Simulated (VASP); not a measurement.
# MgTi2 (P-62m) in VASP: further runs, part 3 of 3

VASP 6.6.1. The steps go on from the part before.

**5. Single point, PBEsol**

This run uses another cell than the first one, of 20.18 Å³/atom.

Input file INCAR:

```
SYSTEM = MgTi2
  PREC = Accurate
  ENCUT = 520
  EDIFF = 1E-6
  ISMEAR = 0
  SIGMA = 0.1
  LREAL = .FALSE.
  LASPH = .TRUE.
  NELM = 100
  ALGO = Normal
  ISIF = 2
  LWAVE = .FALSE.
  LCHARG = .TRUE.
  GGA = PS
  LELF = .TRUE.
  LVHAR = .TRUE.
  NBANDS = 35
```

Input file KPOINTS:

```
Automatic mesh
0
G
  5 5 5
  0 0 0
```

Input file POSCAR:

```
MgTi2
1.0
    5.2775538255      0.0000000000      0.0000000000
   -2.6387763997      4.5704958713      0.0000000000
    0.0000000000      0.0000000000      5.0189028638
Mg Ti
2 4
Direct
    0.6666666667      0.3333333333      0.0000000000
    0.3333333333      0.6666666667      0.0000000000
    0.0000000000      0.3161280000      0.5000000000
    0.6838720000      0.6838720000      0.5000000000
    0.3161280000      0.0000000000      0.5000000000
    0.0000000000      0.0000000000      0.0000000000
```

Potentials or basis: VASP PAW PBE potentials, release 64 (Mg, Ti_sv).

The run is started by

```bash
$ cat potpaw_PBE.64/Mg/POTCAR potpaw_PBE.64/Ti_sv/POTCAR > POTCAR
$ mpirun -np 1 vasp_std > vasp.out
```

OUTCAR:

```text
SYSTEM = MgTi2
   PREC = Accurate
   ENCUT = 520
   EDIFF = 1E-6
   ISMEAR = 0
   LREAL = .FALSE.
   LASPH = .TRUE.
   NELM = 100
   ISIF = 2
   GGA = PS

 ion  position               nearest neighbor table
   1  0.667  0.333  0.000-   6 3.05   2 3.05   2 3.05   6 3.05   2 3.05   6 3.05   4 3.09   4 3.09
                             3 3.09   3 3.09   5 3.09   5 3.09
   2  0.333  0.667  0.000-   6 3.05   1 3.05   1 3.05   6 3.05   1 3.05   6 3.05   5 3.09   5 3.09
                             4 3.09   4 3.09   3 3.09   3 3.09
   3  0.000  0.316  0.500-   5 2.89   4 2.89   1 3.09   1 3.09   2 3.09   2 3.09
   4  0.684  0.684  0.500-   3 2.89   5 2.89   1 3.09   1 3.09   2 3.09   2 3.09
   5  0.316  0.000  0.500-   3 2.89   4 2.89   2 3.09   2 3.09   1 3.09   1 3.09
   6  0.000  0.000  0.000-   1 3.05   2 3.05   2 3.05   1 3.05   1 3.05   2 3.05

  LATTYP: Found a hexagonal cell.
 ALAT       =     5.2775538255
 C/A-ratio  =     0.9509903697

  Lattice vectors:

 A1 = (   5.2775538255,   0.0000000000,   0.0000000000)
 A2 = (  -2.6387763997,   4.5704958713,   0.0000000000)
 A3 = (   0.0000000000,   0.0000000000,   5.0189028638)

Analysis of symmetry for initial positions (statically):
=====================================================================
 Subroutine PRICEL returns:
 Original cell was already a primitive cell.

 Routine SETGRP: Setting up the symmetry group for a
 hexagonal supercell.

 Subroutine GETGRP returns: Found 12 space group operations
 (whereof 12 operations were pure point group operations)
 out of a pool of 24 trial point group operations.

The static configuration has the point symmetry D_3h.

Analysis of symmetry for dynamics (positions and initial velocities):
=====================================================================
 Subroutine PRICEL returns:
 Original cell was already a primitive cell.

 Routine SETGRP: Setting up the symmetry group for a
 hexagonal supercell.

 Subroutine GETGRP returns: Found 12 space group operations
 (whereof 12 operations were pure point group operations)
 out of a pool of 24 trial point group operations.

The dynamic configuration has the point symmetry D_3h.

 Subroutine INISYM returns: Found 12 space group operations
 (whereof 12 operations are pure point group operations),
 and found     1 'primitive' translations

----------------------------------------------------------------------------------------

                                     Primitive cell

  volume of cell :     121.0611

  direct lattice vectors                    reciprocal lattice vectors
     5.277553826  0.000000000  0.000000000     0.189481725  0.109397299  0.000000000
    -2.638776400  4.570495871  0.000000000     0.000000000  0.218794640  0.000000000
     0.000000000  0.000000000  5.018902864     0.000000000  0.000000000  0.199246733

  length of vectors
     5.277553826  5.277553732  5.018902864     0.218794636  0.218794640  0.199246733

  position of ions in fractional coordinates (direct lattice)
     0.666666667  0.333333333  0.000000000
     0.333333333  0.666666667  0.000000000
     0.000000000  0.316128000  0.500000000
     0.683872000  0.683872000  0.500000000
     0.316128000  0.000000000  0.500000000
     0.000000000  0.000000000  0.000000000

  ion indices of the primitive-cell ions
[... 43 lines left out ...]
  0.400000 -0.000000  0.200000     12.000000
  0.200000  0.200000  0.200000     12.000000
  0.400000  0.200000  0.200000     12.000000
  0.000000  0.000000  0.400000      2.000000
  0.200000 -0.000000  0.400000     12.000000
  0.400000 -0.000000  0.400000     12.000000
  0.200000  0.200000  0.400000     12.000000
  0.400000  0.200000  0.400000     12.000000
   k-points           NKPTS =     15   k-points in BZ     NKDIM =     15   number of bands    NBANDS=     35
   number of dos      NEDOS =    301   number of ions     NIONS =      6
   total plane-waves  NPLWV =  64000
   dimension x,y,z NGX =    40 NGY =   40 NGZ =   40
   dimension x,y,z NGXF=    80 NGYF=   80 NGZF=   80
   ions per type =               2   4
   NGX,Y,Z   is equivalent  to a cutoff of  12.60, 12.60, 13.25 a.u.
   NGXF,Y,Z  is equivalent  to a cutoff of  25.20, 25.20, 26.50 a.u.
 SYSTEM =  MgTi2
   PREC   = accura    normal or accurate (medium, high low for compatibility)
   ISTART =      0    job   : 0-new  1-cont  2-samecut
   ICHARG =      2    charge: 1-file 2-atom 10-const
   ISPIN  =      1    spin polarized calculation?
   LNONCOLLINEAR =      F non collinear calculations
   LSORBIT =      F    spin-orbit coupling
   LASPH  =      T    aspherical Exc in radial PAW
   ENCUT  =  520.0 eV  38.22 Ry    6.18 a.u.   9.81  9.81  9.33*2*pi/ulx,y,z
   NELM   =    100;   NELMIN=  2; NELMDL= -5     # of ELM steps
   EDIFF  = 0.1E-05   stopping-criterion for ELM
   LREAL  =      F    real-space projection
   EDIFFG = 0.1E-04   stopping-criterion for IOM
   NSW    =      0    number of steps for IOM
   IBRION =     -1    ionic relax: 0-MD 1-quasi-New 2-CG
   NFREE  =      0    steps in history (QN), initial steepest desc. (CG)
   ISIF   =      2    stress and relaxation
   ISYM   =      2    0-nonsym 1-usesym 2-fastsym
   POTIM  = 0.5000    time-step for ionic-motion
   TEBEG  =    0.0;   TEEND  =   0.0 temperature during run
   PSTRESS=    0.0 pullay stress
   NELECT =      52.0000    total number of electrons
   NUPDOWN=      -1.0000    fix difference up-down
   EMIN   =  10.00;   EMAX   =-10.00  energy-range for DOS
   EFERMI =   0.00;   METHOD = LEGACY
   ISMEAR =     0;   SIGMA  =   0.10  broadening in eV -4-tet -1-fermi 0-gaus
   EFERMI_NEDOS =   21; number of points for ismear=-14 and -15
   IALGO  =     38    algorithm
   IMIX   =      4    mixing-type and parameters
     AMIX     =   0.40;   BMIX     =  1.00
     AMIX_MAG =   1.60;   BMIX_MAG =  1.00
  volume/ion in A,a.u.               =      20.18       136.16
  Fermi-wavevector in a.u.,A,eV,Ry     =   1.235211  2.334210 20.759025  1.525745
  Thomas-Fermi vector in A             =   2.369869
   LORBIT       =      0    0 simple, 1 ext, 2 COOP (PROOUT), +10 PAW based schemes
   GGA     = PS    functional components
   LHFCALC =     F    Hartree Fock is set to
   AEXX    =    0.0000 exact exchange contribution
   IVDW    =     0    specifies the selected vdW correction
   LEPSILON=     F    determine dielectric tensor
   LRPA    =     F    only Hartree local field effects (RPA)
 non-spin polarized calculation
 Gauss-broadening in eV      SIGMA  =   0.10
  energy-cutoff  :      520.00
  volume of cell :      121.06
 maximum number of plane-waves:      3277
 NGX is ok and might be reduce to    40
   NGX = 19   NGY = 19   NGZ = 19

 number of electron      52.0000000 magnetization

 Free energy of the ion-electron system (eV)
  ---------------------------------------------------
  ext. energy  EPLUGINS =         0.00000000
  ---------------------------------------------------
  free energy    TOTEN  =       -35.05707808 eV

  energy without entropy =      -35.00084332  energy(sigma->0) =      -35.02896070

 E-fermi :   5.2914     XC(G=0): -10.2672

 val. band max:        5.2745479921   @ k =   0.2000   0.2000   0.0000
 cond. band min:       5.2997430563   @ k =   0.4000   0.2000   0.2000
 fundamental gap:      0.0251950642
 Fermi energy:         5.2914382222

 k-point     1 :       0.0000    0.0000    0.0000
  band No.  band energies     occupation
      1     -51.4073      2.00000
      2     -51.3604      2.00000
      3     -51.3213      2.00000
      4     -51.3213      2.00000
      5     -27.8402      2.00000
      6     -27.8070      2.00000
[... 559 lines left out ...]
     34       7.0312      0.00000
     35       7.2947      0.00000

------------------------ aborting loop because EDIFF is reached ----------------------------------------

  FORCE on cell =-STRESS in cart. coord.  units (eV):
  Direction    XX          YY          ZZ          XY          YZ          ZX
  --------------------------------------------------------------------------------------
  -------------------------------------------------------------------------------------
  Total       -5.9479267     -5.9479272     -5.9999995     -0.0000007      0.0000000      0.0000000
  in kB      -78.7175213    -78.7175278    -79.4066749     -0.0000088      0.0000000      0.0000000
  external PRESSURE =     -78.9472413 kB  Pullay stress =       0.0000000 kB

 VOLUME and BASIS-vectors are now :
 -----------------------------------------------------------------------------
  energy-cutoff  :      520.00
  volume of cell :      121.06
      direct lattice vectors                 reciprocal lattice vectors
     5.277553826  0.000000000  0.000000000     0.189481725  0.109397299  0.000000000
    -2.638776400  4.570495871  0.000000000     0.000000000  0.218794640  0.000000000
     0.000000000  0.000000000  5.018902864     0.000000000  0.000000000  0.199246733

 POSITION                                       TOTAL-FORCE (eV/Angst)
 -----------------------------------------------------------------------------------
      2.63878      1.52350      0.00000        -0.000000     -0.000000      0.000000
      0.00000      3.04700      0.00000        -0.000000     -0.000000      0.000000
     -0.83419      1.44486      2.50945         0.102415     -0.177388      0.000000
      1.80459      3.12563      2.50945         0.102415      0.177388      0.000000
      1.66838      0.00000      2.50945        -0.204830     -0.000000      0.000000
      0.00000      0.00000      0.00000        -0.000000     -0.000000      0.000000
 -----------------------------------------------------------------------------------
    total drift:                               -0.000001     -0.000002      0.000000

  FREE ENERGIE OF THE ION-ELECTRON SYSTEM (eV)
  ---------------------------------------------------
  free  energy   TOTEN  =       -35.0570780785 eV

  energy  without entropy=      -35.0008433189  energy(sigma->0) =      -35.02896070
```

It took 83 s on 1 thread of Intel Xeon Platinum 8259CL at 2.50GHz (Skylake/Cascade Lake), shared host; peak memory 0.25 GiB.

Results:

```yaml
Free_energy: -35.0571 eV
Pressure: -7.9 GPa
Largest_force: 0.205 eV/Å
Band_gap_on_the_k_mesh: zero (bands 26 and 27 overlap by 0.45 eV)
```

Forces on the atoms (eV/Å):
```
Mg   0.000  0.000  0.000
Mg   0.000  0.000  0.000
Ti   0.102 -0.177  0.000
Ti   0.102  0.177  0.000
Ti  -0.205  0.000  0.000
Ti   0.000  0.000  0.000
```

Caveat: the cell stands under tension; the PAW data sets were made with another functional, which shifts forces and pressure a little.

**6. Overview**

| cell | gap on the mesh (eV) | pressure (GPa) | largest force (eV/Å) |
| --- | --- | --- | --- |
| a = 5.144, b = 5.144, c = 4.892 Å, angles 90.0, 90.0, 120.0°, 6 atoms | none | -2.8 | 0.08 |
| a = 5.189, b = 5.189, c = 4.935 Å, angles 90.0, 90.0, 120.0°, 6 atoms | none | -4.7 | 0.13 |
| a = 5.234, b = 5.234, c = 4.977 Å, angles 90.0, 90.0, 120.0°, 6 atoms | none | -6.4 | 0.17 |
| a = 5.278, b = 5.278, c = 5.019 Å, angles 90.0, 90.0, 120.0°, 6 atoms | none | -7.9 | 0.20 |

Alike in all rows: task single point; level PBEsol; potentials or basis VASP PAW PBE potentials, release 64 (Mg, Ti_sv); no spin polarisation; k mesh 5 × 5 × 5; cutoff (eV) 520; smearing gaussian 0.1 eV.

Caveats: the PAW data sets were made with another functional, which shifts forces and pressure a little; the cell stands under tension (at least some runs).

Total energies depend on the potentials used, so only differences within one code and one set of settings carry meaning.
